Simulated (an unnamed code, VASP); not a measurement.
# Cross-check of BaZnPF between VASP and the unnamed code, part 2 of 2

Aim: how closely do two programs agree when they are given the same cell, functional and k mesh? The cell is taken from a series of runs on this material, whose earlier steps may have relaxed, scaled, displaced or heated it; both programs get it as it stands.

VASP 6.6.1 and the unnamed code.

So far: Starting point; VASP: single point, PBE, spin-orbit coupling.

## Step 3: unnamed code: single point, PBE, spin-orbit coupling

Level of this step: the unnamed code beside VASP: Kohn-Sham DFT, plane waves, PBE, spin-orbit coupling (unnamed code).

The unnamed code runs on its fully relativistic PAW (standard-fr) files.

The same cell, functional and mesh now go to the unnamed code, which takes its cutoff from its data sets.

Contents of input.yaml:

```yaml
crystal:
  lattice:
    - [4.15634, 0.0, 0.0]
    - [0.0, 4.15634, 0.0]
    - [0.0, 0.0, 9.45743]
  atoms:
    - { symbol: Ba, position: [0.0, 0.5, 0.66823] }
    - { symbol: Ba, position: [0.5, 0.0, 0.33177] }
    - { symbol: Zn, position: [0.0, 0.0, 0.0] }
    - { symbol: Zn, position: [0.5, 0.5, 0.0] }
    - { symbol: P, position: [0.5, 0.0, 0.8509] }
    - { symbol: P, position: [0.0, 0.5, 0.1491] }
    - { symbol: F, position: [0.0, 0.0, 0.5] }
    - { symbol: F, position: [0.5, 0.5, 0.5] }
kpoints:
  mp_grid: { grid: [6, 6, 3] }
scf:
  occupations: { method: fixed }
hamiltonian:
  xc: pbe
  pseudopotentials: { kind: paw_fr }
magnetization:
  noncollinear: true
  spin_orbit: true
output:
  optics:
    e_range: [0, 14]
    de: 0.05
    sigma: 0.1
    nscf_kmesh: { grid: [6, 6, 4] }
    bands: { spectra_wanted_up_to: 14 }
```

Command:

```bash
$ dft run input.yaml --threads 4 --pin off --max-ram 8192MiB --backend cpu --events-out ev --progress --plain --runs-dir out
```

Numbers of over 12 decimals in the logs are rounded to 6 here.

Log:

```text
Engine: dft, x86_64-unknown-linux-gnu
Pseudopotentials: kind: paw_fr
Pseudopotential: Ba, paw_fr, valence charge 10, recommended cutoff 420 eV (normal), Ba.paw#standard-fr
Pseudopotential: Zn, paw_fr, valence charge 12, recommended cutoff 420 eV (normal), Zn.paw#standard-fr
Pseudopotential: P, paw_fr, valence charge 5, recommended cutoff 420 eV (normal), P.paw#standard-fr
Pseudopotential: F, paw_fr, valence charge 7, recommended cutoff 420 eV (normal), F.paw#standard-fr
Functional definition: PBE
  parameter kappa = 0.804
  parameter beta = 0.066725
  exchange = pbe_x(kappa = kappa, mu = beta*pi^2/3)
  correlation = pbe_c(beta = beta)
non-collinear run that drives no moment, with spin-orbit: no starting moment large enough to seed its density (crystal.atoms[].spin), no starting occupations that ask for one, no magnetisation constraint and no magnetic field, so the semilocal B_xc is pinned to zero
Crystal: 8 atoms, lattice volume = 163.379 Å³
Basis set: ecut = 420 eV, 3159 PW (Γ)
Bands: 84, of which v1, the nominal top of the filled ones, is band 68 counted from 1 (67 counted from 0)
Symmetry: 16 space group operations + 16 with time reversal
Magnetic group: BNS 129.412 (UNI 1072), of the structure as read, at distance tolerance 5.5e-5 Å
k-points: 20 of 108
Projection manifold: j_resolved (fully-relativistic pseudo-atomic orbitals)
Non-local potential: Ba, projectors of the file, l = 0: 3, l = 1: 4, l = 2: 4, l = 3: 4
Non-local potential: Zn, projectors of the file, l = 0: 2, l = 1: 4, l = 2: 6, l = 3: 2
Non-local potential: P, projectors of the file, l = 0: 2, l = 1: 4, l = 2: 4
Non-local potential: F, projectors of the file, l = 0: 2, l = 1: 4, l = 2: 2
PAW form: soft (Blöchl's): semilocal exchange-correlation on the pseudo side does not see the compensation charge
PAW one-centre angular grid: Ba, 194 points (default); XC on 64 Gauss nodes
PAW one-centre angular grid: Zn, 590 points (default); XC on 64 Gauss nodes
PAW one-centre angular grid: P, 110 points (default); XC on 64 Gauss nodes
PAW one-centre angular grid: F, 110 points (default); XC on 64 Gauss nodes
Initial density: superposition of atomic densities (chi_scale 0.1, normalization cell, long waves 95 % of neutral atoms (reshape's long-wave potential 1.95 eV rms, cloud 3.22 Å wide))
Initial wavefunctions: pseudopotential atomic-orbital guess
Functional: x = pbe(κ = 0.804, μ = 0.219515), c = pbe(β = 0.066725)
SCF iter   1: F=—  HF=-21738.896276 eV  |F-HF|=—  |Δ(HF+E_count)|=         —  Δρ=4.85e-1  dr2=1.08e3  dr2_m=0.00e0 (ungated)  ethr=3.10e-3  |M|=0.00e0 ∫|m|=0.00e0 μB  |m|>n=0.0e0 m-floor=0.0e0 τ_xc=0.0e0  β_m=0.30  ⟨swp⟩=8.1  Hψ=4154  notcnv=0  defer=230
preconditioner: auto → Resta (q_TF=auto, 2.357 Å⁻¹)  ε∞=4.9  [insulator: Δε(μ)=0.002 eV  Ē_g=11.802 eV  n_scr=38 (ndim 8)  ℏωp=23.2 eV  f_vac=0.000  ε∞_Penn≈4.9]
spin=Noncollinear: Resta preconditioning applied to the charge; magnetization (m_x, m_y, m_z) channels mix plain (no charge-response kernel on spin).
SCF iter   2: F=—  HF=-21696.087471 eV  |F-HF|=—  |Δ(HF+E_count)|=    4.28e1  Δρ=1.81e-1  dr2=4.23e1  dr2_m=0.00e0 (ungated)  ethr=3.10e-3  |M|=0.00e0 ∫|m|=0.00e0 μB  |m|>n=0.0e0 m-floor=0.0e0 τ_xc=0.0e0  β_m=0.27  ⟨swp⟩=8.9  Hψ=4185  notcnv=0  defer=236
SCF iter   3: F=—  HF=-21687.768312 eV  |F-HF|=—  |Δ(HF+E_count)|=    8.32e0  Δρ=9.49e-2  dr2=1.35e1  dr2_m=0.00e0 (ungated)  ethr=3.10e-3  |M|=0.00e0 ∫|m|=0.00e0 μB  |m|>n=0.0e0 m-floor=0.0e0 τ_xc=0.0e0  β_m=0.61  ⟨swp⟩=5.6  Hψ=1999  notcnv=0  defer=228
SCF iter   4: F=—  HF=-21684.698522 eV  |F-HF|=—  |Δ(HF+E_count)|=    3.07e0  Δρ=1.61e-2  dr2=6.31e-1  dr2_m=0.00e0 (ungated)  ethr=3.10e-3  |M|=0.00e0 ∫|m|=0.00e0 μB  |m|>n=0.0e0 m-floor=0.0e0 τ_xc=0.0e0  β_m=0.57  ⟨swp⟩=5.2  Hψ=2131  notcnv=0  defer=230
SCF iter   5: F=—  HF=-21684.590003 eV  |F-HF|=—  |Δ(HF+E_count)|=   1.09e-1  Δρ=9.04e-3  dr2=1.93e-1  dr2_m=0.00e0 (ungated)  ethr=9.28e-4  |M|=0.00e0 ∫|m|=0.00e0 μB  |m|>n=0.0e0 m-floor=0.0e0 τ_xc=0.0e0  β_m=0.62  ⟨swp⟩=3.9  Hψ=1508  notcnv=0  defer=240
SCF iter   6: F=—  HF=-21684.591437 eV  |F-HF|=—  |Δ(HF+E_count)|=   1.43e-3  Δρ=6.87e-3  dr2=7.16e-2  dr2_m=0.00e0 (ungated)  ethr=2.84e-4  |M|=0.00e0 ∫|m|=0.00e0 μB  |m|>n=0.0e0 m-floor=0.0e0 τ_xc=0.0e0  β_m=0.68  ⟨swp⟩=4.2  Hψ=1547  notcnv=0  defer=240
SCF iter   7: F=—  HF=-21684.578203 eV  |F-HF|=—  |Δ(HF+E_count)|=   1.32e-2  Δρ=1.38e-3  dr2=4.38e-3  dr2_m=0.00e0 (ungated)  ethr=1.05e-4  |M|=0.00e0 ∫|m|=0.00e0 μB  |m|>n=0.0e0 m-floor=0.0e0 τ_xc=0.0e0  β_m=0.78  ⟨swp⟩=3.4  Hψ=1546  notcnv=0  defer=240
SCF iter   8: F=—  HF=-21684.580443 eV  |F-HF|=—  |Δ(HF+E_count)|=   2.24e-3  Δρ=8.30e-4  dr2=2.41e-3  dr2_m=0.00e0 (ungated)  ethr=6.43e-6  |M|=0.00e0 ∫|m|=0.00e0 μB  |m|>n=0.0e0 m-floor=0.0e0 τ_xc=0.0e0  β_m=0.89  ⟨swp⟩=3.4  Hψ=1632  notcnv=0  defer=240
SCF iter   9: F=—  HF=-21684.580332 eV  |F-HF|=—  |Δ(HF+E_count)|=   1.11e-4  Δρ=3.83e-4  dr2=7.22e-4  dr2_m=0.00e0 (ungated)  ethr=3.55e-6  |M|=0.00e0 ∫|m|=0.00e0 μB  |m|>n=0.0e0 m-floor=0.0e0 τ_xc=0.0e0  β_m=0.95  ⟨swp⟩=3.0  Hψ=1050  notcnv=0  defer=240
SCF iter  10: F=—  HF=-21684.580135 eV  |F-HF|=—  |Δ(HF+E_count)|=   1.97e-4  Δρ=1.13e-4  dr2=2.71e-5  dr2_m=0.00e0 (ungated)  ethr=1.06e-6  |M|=0.00e0 ∫|m|=0.00e0 μB  |m|>n=0.0e0 m-floor=0.0e0 τ_xc=0.0e0  β_m=0.97  ⟨swp⟩=3.2  Hψ=1392  notcnv=0  defer=240
SCF iter  11: F=—  HF=-21684.580141 eV  |F-HF|=—  |Δ(HF+E_count)|=   6.07e-6  Δρ=2.09e-5  dr2=1.51e-6  dr2_m=0.00e0 (ungated)  ethr=3.99e-8  |M|=0.00e0 ∫|m|=0.00e0 μB  |m|>n=0.0e0 m-floor=0.0e0 τ_xc=0.0e0  β_m=0.99  ⟨swp⟩=2.0  Hψ=1379  notcnv=0  defer=240
SCF iter  12: F=—  HF=-21684.580286 eV  |F-HF|=—  |Δ(HF+E_count)|=   1.45e-4  Δρ=9.97e-6  dr2=1.70e-7  dr2_m=0.00e0 (ungated)  ethr=2.21e-9  |M|=0.00e0 ∫|m|=0.00e0 μB  |m|>n=0.0e0 m-floor=0.0e0 τ_xc=0.0e0  β_m=0.99  ⟨swp⟩=2.6  Hψ=1379  notcnv=0  defer=240
SCF iter  13: F=—  HF=-21684.580286 eV  |F-HF|=—  |Δ(HF+E_count)|=   1.16e-7  Δρ=1.14e-5  dr2=1.22e-7  dr2_m=0.00e0 (ungated)  ethr=2.51e-10  |M|=0.00e0 ∫|m|=0.00e0 μB  |m|>n=0.0e0 m-floor=0.0e0 τ_xc=0.0e0  β_m=0.78  ⟨swp⟩=2.4  Hψ=1247  notcnv=0  defer=240
SCF iter  14: F=—  HF=-21684.580286 eV  |F-HF|=—  |Δ(HF+E_count)|=   4.38e-8  Δρ=2.30e-6  dr2=5.60e-9  dr2_m=0.00e0 (ungated)  ethr=1.79e-10  |M|=0.00e0 ∫|m|=0.00e0 μB  |m|>n=0.0e0 m-floor=0.0e0 τ_xc=0.0e0  β_m=0.89  ⟨swp⟩=2.0  Hψ=1189  notcnv=0  defer=240
SCF iter  15: F=—  HF=-21684.580286 eV  |F-HF|=—  |Δ(HF+E_count)|=   3.95e-9  Δρ=8.70e-7  dr2=9.19e-10  dr2_m=0.00e0 (ungated)  ethr=8.23e-12  |M|=0.00e0 ∫|m|=0.00e0 μB  |m|>n=0.0e0 m-floor=0.0e0 τ_xc=0.0e0  β_m=0.87  ⟨swp⟩=2.0  Hψ=1226  notcnv=0  defer=240
SCF iter  16: F=—  HF=-21684.580286 eV  |F-HF|=—  |Δ(HF+E_count)|=  1.31e-10  Δρ=2.48e-7  dr2=8.19e-11  dr2_m=0.00e0 (ungated)  ethr=1.35e-12  |M|=0.00e0 ∫|m|=0.00e0 μB  |m|>n=0.0e0 m-floor=0.0e0 τ_xc=0.0e0  β_m=0.82  ⟨swp⟩=2.0  Hψ=1387  notcnv=0  defer=240
SCF iter  17: F=-21684.580286 eV  HF=-21684.580286 eV  |F-HF|=3.64e-12  |Δ(HF+E_count)|=  1.46e-11  Δρ=7.63e-8  dr2=6.81e-12  dr2_m=0.00e0 (ungated)  ethr=1.00e-12  |M|=0.00e0 ∫|m|=0.00e0 μB  |m|>n=0.0e0 m-floor=0.0e0 τ_xc=0.0e0  ⟨swp⟩=16.3  Hψ=5405  notcnv=0
SCF 1 converged in 17 iterations: F = -21684.580286 eV  dr2 = 6.81e-12
  greatest PAW one-centre occupation: 0.983 electrons in one spin orbital (limit 2), on the Zn atom at site 3 (counted from 0), in its partial waves of l = 2
NSCF: frozen V_eff on 30 k-points
output.optics: what the bands over the 176 summed would add to eps1, eps2 and the energy-loss function is held between a lower and an upper bound (10 Lanczos steps). eps1, eps2 and their loss function (loss_summed_bands) are given on every row as the summed bands alone make them. Along an axis, on a row where the two bounds hold the loss function to about 1 % of the greater of itself and 0.5 % of |1/eps|, its cell (loss_completed) is given, with the completed eps1 and eps2 that it is formed of (a cell that is left empty reads nan in the table and null in the record). The two bounds hold it so along every axis on all 281 rows up to 14.000 eV. [rest of the remark cut]
SCF converged after 17 iterations
Magnetization: |M| = 0.0000 μB,  M = (+0.0000, +0.0000, +0.0000) μB
Absolute magnetization: 0.0000 μB (∫|m|)
  site 0: m = (+0.0000, +0.0000, +0.0000) μB, |m| = 0.0000 μB  (R = 1.08 Å)
  site 1: m = (+0.0000, +0.0000, +0.0000) μB, |m| = 0.0000 μB  (R = 1.08 Å)
  site 2: m = (+0.0000, +0.0000, +0.0000) μB, |m| = 0.0000 μB  (R = 1.04 Å)
  site 3: m = (+0.0000, +0.0000, +0.0000) μB, |m| = 0.0000 μB  (R = 1.04 Å)
  site 4: m = (+0.0000, +0.0000, +0.0000) μB, |m| = 0.0000 μB  (R = 1.04 Å)
  site 5: m = (+0.0000, +0.0000, +0.0000) μB, |m| = 0.0000 μB  (R = 1.04 Å)
  site 6: m = (+0.0000, +0.0000, +0.0000) μB, |m| = 0.0000 μB  (R = 1.08 Å)
  site 7: m = (+0.0000, +0.0000, +0.0000) μB, |m| = 0.0000 μB  (R = 1.08 Å)
Free energy (F): -21684.580286 eV
Harris-Foulkes:  -21684.580286 eV  (|F-HF|=3.64e-12)
Internal energy: -21684.580286 eV  (E = F + TS)
E sigma→0 (E₀):  -21684.580286 eV
Fermi energy:    8.509343 eV
--- Per-component energies (eV) ---
  E_band       = -39.430295
  E_kinetic    = 1155.808906
  E_local      = -5944.201083  (includes V_loc(G=0)·N_el)
  E_nonlocal   = 1553.972579
  E_hartree    = 2455.604570
  E_xc         = -897.068087
  E_vxc        = -706.311073  (∫ρ·V_xc dr)
  E_paw        = -15654.643740  (= ΣΔE_a)
  E_vpaw       = -1009.912021  (= ΣTr[D̂ρ^β])
  E_aug_tail   = 0.003365  (compensation charges beyond the density's cutoff)
  E_ewald      = -4354.056797
  E_smearing   = -0.000000  (= −TS)
  E_closure    = -0.000000  (closes the sum)
  Σ components = -21684.580286   (vs F -21684.580286, Δ=0.00e0)
--- Band table (eV; the first three rows and the last of 20) ---
  k-point 0: bands = [... 64 lower, 8.4556, 8.4556, 8.5093, 8.5093, 8.9218, 8.9218, 10.1195, 10.1195, ... 12 higher]
  k-point 1: bands = [... 64 lower, 8.4491, 8.4491, 8.5057, 8.5057, 8.9979, 8.9979, 10.2120, 10.2120, ... 12 higher]
  k-point 2: bands = [... 64 lower, 7.9744, 7.9744, 8.3848, 8.3848, 9.6430, 9.6430, 10.9073, 10.9073, ... 12 higher]
  k-point 19: bands = [... 64 lower, 6.1137, 6.1137, 6.1137, 6.1137, 11.1564, 11.1564, 11.1564, 11.1564, ... 12 higher]
```

It took 11 min on 4 threads of AMD EPYC 9R14 (Zen 4), shared host; peak memory 5.7 GiB.

## Step 4: Comparison

Known differences besides the potentials themselves: spin-orbit coupling enters by fully relativistic files in the unnamed code and inside the spheres in VASP; fixed occupations in the unnamed code, narrow Gaussian smearing in VASP; the cutoff is 420 eV in the unnamed code and 520 eV in VASP. Total energies have different zeros and are not compared.

Compared:

| quantity | unnamed code | VASP | difference |
| --- | --- | --- | --- |
| gap on the k mesh (eV) | 0.412 | 0.418 | -0.006 |

A gap on the mesh is an upper bound, since the band edges may lie between its points.

## Step 5: Outcome

| Property | Result |
| --- | --- |
| difference in gap on the k mesh (single point, PBE, spin-orbit coupling) | -0.0056 eV |

The difference in gap on the k mesh is -0.0056 eV (single point, PBE, spin-orbit coupling), within the 0.08 eV picked in this series as the mark of a large difference. How closely two codes agree says nothing of how well the functional describes the real material.

[Lines on the potential files, build, host, timing and source positions are cut from VASP's logs without a mark.]

[Logs are printed without paths, hosts, clocks, repeated set-up lines and the standing remarks that a program may print on its own settings, such as how far it seeks lower states.]

[Hosts, paths, dates, database ids (printed as entryN), source tags and the programs' standing remarks are cut or masked in the printed files.]

[VASP runs that did not converge can be left out without a line of their own.]
